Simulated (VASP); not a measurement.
# SrIr2 (Fd-3m) in VASP: a series of runs

The runs below take SrIr2 through single point, with PBEsol.

Program: VASP 6.6.1. These are calculated values, not measurements. Logs are shortened: lines on timing, memory, paths and dates and some standing lists are left out, and cuts for length are marked.

### Step 1. The cell of the first run

The structure is cubic, space group Fd-3m (No. 227). The conventional cell has a = 7.489 Å, b = 7.489 Å, c = 7.489 Å, α = 90.00°, β = 90.00°, γ = 90.00°. Within 4.1 Å of Sr (site symmetry -43m) lie 12 Ir at 3.10 Å and 4 Sr at 3.24 Å. Within 3.5 Å of Ir (site symmetry -3m) lie 6 Ir at 2.65 Å and 6 Sr at 3.10 Å.

### Step 2. Single point, PBEsol

File INCAR:

```
SYSTEM = SrIr2
ALGO = Normal
EDIFF = 1E-6
ENCUT = 520
GGA = PS
ISIF = 2
ISMEAR = -1
LASPH = .TRUE.
LCHARG = .FALSE.
LREAL = .FALSE.
LWAVE = .FALSE.
NBANDS = 37
NELM = 100
PREC = Accurate
SIGMA = 0.15
```

File KPOINTS:

```
k-points
0
G
  6 6 6
  0 0 0
```

File POSCAR:

```
SrIr2
1.0
    0.0000000000      3.7444669809      3.7444669809
    3.7444669809      0.0000000000      3.7444669809
    3.7444669809      3.7444669809      0.0000000000
Sr Ir
2 4
Direct
    0.0000000000      0.0000000000      0.0000000000
    0.2500000000      0.2500000000      0.2500000000
    0.6250000000      0.6250000000      0.6250000000
    0.1250000000      0.6250000000      0.6250000000
    0.6250000000      0.6250000000      0.1250000000
    0.6250000000      0.1250000000      0.6250000000
```

Potentials or basis: VASP PAW PBE potentials, release 64 (Sr_sv, Ir).

Command:

```
cat potpaw_PBE.64/Sr_sv/POTCAR potpaw_PBE.64/Ir/POTCAR > POTCAR
mpirun -np 1 vasp_std > vasp.out
```

OUTCAR:

```text
SYSTEM = SrIr2
   EDIFF = 1E-6
   ENCUT = 520
   GGA = PS
   ISIF = 2
   ISMEAR = -1
   LASPH = .TRUE.
   LREAL = .FALSE.
   NELM = 100
   PREC = Accurate

 ion  position               nearest neighbor table
   1  0.000  0.000  0.000-   3 3.10   5 3.10   6 3.10   3 3.10   4 3.10   5 3.10   3 3.10   4 3.10
                             6 3.10   4 3.10   5 3.10   6 3.10   2 3.24   2 3.24   2 3.24   2 3.24
   2  0.250  0.250  0.250-   4 3.10   5 3.10   6 3.10   3 3.10   4 3.10   6 3.10   3 3.10   4 3.10
                             5 3.10   3 3.10   5 3.10   6 3.10   1 3.24   1 3.24   1 3.24   1 3.24
   3  0.625  0.625  0.625-   4 2.65   5 2.65   6 2.65   5 2.65   6 2.65   4 2.65   1 3.10   2 3.10
                             1 3.10   2 3.10   1 3.10   2 3.10
   4  0.125  0.625  0.625-   3 2.65   5 2.65   6 2.65   3 2.65   5 2.65   6 2.65   2 3.10   1 3.10
                             1 3.10   2 3.10   2 3.10   1 3.10
   5  0.625  0.625  0.125-   3 2.65   3 2.65   4 2.65   6 2.65   6 2.65   4 2.65   1 3.10   2 3.10
                             1 3.10   2 3.10   1 3.10   2 3.10
   6  0.625  0.125  0.625-   3 2.65   5 2.65   3 2.65   4 2.65   5 2.65   4 2.65   2 3.10   1 3.10
                             2 3.10   2 3.10   1 3.10   1 3.10

  LATTYP: Found a face centered cubic cell.
 ALAT       =     7.4889339618

  Lattice vectors:

 A1 = (   0.0000000000,   3.7444669809,   3.7444669809)
 A2 = (   3.7444669809,   0.0000000000,   3.7444669809)
 A3 = (   3.7444669809,   3.7444669809,   0.0000000000)

Analysis of symmetry for initial positions (statically):
=====================================================================
 Subroutine PRICEL returns:
 Original cell was already a primitive cell.

 Routine SETGRP: Setting up the symmetry group for a
 face centered cubic supercell.

 Subroutine GETGRP returns: Found 48 space group operations
 (whereof 24 operations were pure point group operations)
 out of a pool of 48 trial point group operations.

The static configuration has the point symmetry T_d .
 The point group associated with its full space group is O_h .

Analysis of symmetry for dynamics (positions and initial velocities):
=====================================================================
 Subroutine PRICEL returns:
 Original cell was already a primitive cell.

 Routine SETGRP: Setting up the symmetry group for a
 face centered cubic supercell.

 Subroutine GETGRP returns: Found 48 space group operations
 (whereof 24 operations were pure point group operations)
 out of a pool of 48 trial point group operations.

The dynamic configuration has the point symmetry T_d .
 The point group associated with its full space group is O_h .

 Subroutine INISYM returns: Found 48 space group operations
 (whereof 24 operations are pure point group operations),
[... 101 lines left out ...]
   ISIF   =      2    stress and relaxation
   ISYM   =      2    0-nonsym 1-usesym 2-fastsym
   POTIM  = 0.5000    time-step for ionic-motion
   TEBEG  =    0.0;   TEEND  =   0.0 temperature during run
   PSTRESS=    0.0 pullay stress
   NELECT =      56.0000    total number of electrons
   NUPDOWN=      -1.0000    fix difference up-down
   EMIN   =  10.00;   EMAX   =-10.00  energy-range for DOS
   EFERMI =   0.00;   METHOD = LEGACY
   ISMEAR =    -1;   SIGMA  =   0.15  broadening in eV -4-tet -1-fermi 0-gaus
   EFERMI_NEDOS =   21; number of points for ismear=-14 and -15
   IALGO  =     38    algorithm
   IMIX   =      4    mixing-type and parameters
     AMIX     =   0.40;   BMIX     =  1.00
     AMIX_MAG =   1.60;   BMIX_MAG =  1.00
  volume/ion in A,a.u.               =      17.50       118.10
  Fermi-wavevector in a.u.,A,eV,Ry     =   1.327611  2.508821 23.980961  1.762551
  Thomas-Fermi vector in A             =   2.456910
   LORBIT       =      0    0 simple, 1 ext, 2 COOP (PROOUT), +10 PAW based schemes
   GGA     = PS    functional components
   LHFCALC =     F    Hartree Fock is set to
   AEXX    =    0.0000 exact exchange contribution
   IVDW    =     0    specifies the selected vdW correction
   LEPSILON=     F    determine dielectric tensor
   LRPA    =     F    only Hartree local field effects (RPA)
 non-spin polarized calculation
  energy-cutoff  :      520.00
  volume of cell :      105.00
 maximum number of plane-waves:      2838
   NGX = 19   NGY = 19   NGZ = 19

 number of electron      55.9999998 magnetization

 Free energy of the ion-electron system (eV)
  ---------------------------------------------------
  ext. energy  EPLUGINS =         0.00000000
  ---------------------------------------------------
  free energy    TOTEN  =       -44.30237195 eV

  energy without entropy =      -43.90801465  energy(sigma->0) =      -44.10519330

 E-fermi :   6.7800     XC(G=0): -12.4557

 val. band max:        6.7410085338   @ k =   0.3333   0.1667   0.0000
 cond. band min:       6.7992045862   @ k =   0.5000   0.0000   0.0000
 fundamental gap:      0.0581960524
 Fermi energy:         6.7799640392

 k-point     1 :       0.0000    0.0000    0.0000
  band No.  band energies     occupation
      1     -27.0928      2.00000
      2     -26.7981      2.00000
      3      -9.6434      2.00000
      4      -9.6434      2.00000
      5      -9.6434      2.00000
      6      -8.9488      2.00000
[... 629 lines left out ...]
     36      11.3641      0.00000
     37      12.5362      0.00000

------------------------ aborting loop because EDIFF is reached ----------------------------------------

  FORCE on cell =-STRESS in cart. coord.  units (eV):
  Direction    XX          YY          ZZ          XY          YZ          ZX
  --------------------------------------------------------------------------------------
  -------------------------------------------------------------------------------------
  Total        8.3136606      8.3136606      8.3136606      0.0000000      0.0000000      0.0000000
  in kB      126.8536197    126.8536197    126.8536197      0.0000000      0.0000000      0.0000000
  external PRESSURE =     126.8536197 kB  Pullay stress =       0.0000000 kB

 VOLUME and BASIS-vectors are now :
 -----------------------------------------------------------------------------
  energy-cutoff  :      520.00
  volume of cell :      105.00
      direct lattice vectors                 reciprocal lattice vectors
     0.000000000  3.744466981  3.744466981    -0.133530354  0.133530354  0.133530354
     3.744466981  0.000000000  3.744466981     0.133530354 -0.133530354  0.133530354
     3.744466981  3.744466981  0.000000000     0.133530354  0.133530354 -0.133530354

 POSITION                                       TOTAL-FORCE (eV/Angst)
 -----------------------------------------------------------------------------------
      0.00000      0.00000      0.00000         0.000000     -0.000000     -0.000000
      1.87223      1.87223      1.87223        -0.000000      0.000000     -0.000000
      4.68058      4.68058      4.68058         0.000000      0.000000      0.000000
      4.68058      2.80835      2.80835         0.000000      0.000000      0.000000
      2.80835      2.80835      4.68058         0.000000      0.000000      0.000000
      2.80835      4.68058      2.80835         0.000000      0.000000      0.000000
 -----------------------------------------------------------------------------------
    total drift:                                0.000000      0.000000      0.000000

  FREE ENERGIE OF THE ION-ELECTRON SYSTEM (eV)
  ---------------------------------------------------
  free  energy   TOTEN  =       -44.3023719519 eV

  energy  without entropy=      -43.9080146488  energy(sigma->0) =      -44.10519330
```

OSZICAR:

```text
N       E                     dE             d eps       ncg     rms          rms(c)
DAV:   1     0.567648717654E+03    0.56765E+03   -0.26068E+04  1184   0.151E+03
DAV:   2    -0.386449290006E+00   -0.56804E+03   -0.54587E+03  1184   0.445E+02
DAV:   3    -0.454008197118E+02   -0.45014E+02   -0.42772E+02  1703   0.116E+02
DAV:   4    -0.484512831573E+02   -0.30505E+01   -0.30258E+01  1878   0.263E+01
DAV:   5    -0.485478060491E+02   -0.96523E-01   -0.96468E-01  1707   0.349E+00    0.694E+01
DAV:   6    -0.448076253896E+02    0.37402E+01   -0.22148E+01  1722   0.297E+01    0.161E+01
DAV:   7    -0.444019545551E+02    0.40567E+00   -0.19975E+00  1687   0.974E+00    0.136E+01
DAV:   8    -0.443084818234E+02    0.93473E-01   -0.23303E-01  1601   0.256E+00    0.323E+00
DAV:   9    -0.443028221367E+02    0.56597E-02   -0.30869E-02  1739   0.117E+00    0.906E-01
DAV:  10    -0.443023529296E+02    0.46921E-03   -0.42659E-03  1635   0.370E-01    0.161E-01
DAV:  11    -0.443023715727E+02   -0.18643E-04   -0.24372E-04  1628   0.102E-01    0.980E-02
DAV:  12    -0.443023727757E+02   -0.12030E-05   -0.20840E-05  1728   0.221E-02    0.166E-02
DAV:  13    -0.443023719519E+02    0.82380E-06   -0.78054E-07   773   0.677E-03
   1 F= -.44302372E+02 E0= -.44105193E+02  d E =-.394357E+00
```

stdout:

```text
POSCAR found type information on POSCAR SrIr
 POSCAR found :  2 types and       6 ions
 scaLAPACK will be used
 -----------------------------------------------------------------------------
|                                                                             |
|                                                                             |
|     You enforced a specific xc type in the INCAR file but a different       |
|     I HOPE YOU KNOW WHAT YOU ARE DOING!                                     |
|                                                                             |
 -----------------------------------------------------------------------------

 LDA part: xc-table for (Slater+PW92), standard interpolation
 POSCAR, INCAR and KPOINTS ok, starting setup
 FFT: planning ... GRIDC
 FFT: planning ... GRID_SOFT
 FFT: planning ... GRID
 WAVECAR not read
 entering main loop
```

It took 72 s on 1 thread of Intel Xeon Platinum 8375C at 2.90GHz (Ice Lake), shared host; peak memory 0.26 GiB.

What came out:

```yaml
Free_energy: -44.3024 eV
Pressure: 12.7 GPa
Band_gap_on_the_k_mesh: zero (bands 28 and 29 overlap by 0.93 eV)
```

Caveat: the cell stands under pressure; the PAW data sets were made with another functional, which shifts forces and pressure a little; spin-orbit coupling is left out, which moves the levels of the heavy elements.

(Part 1 of 2 ends here.)
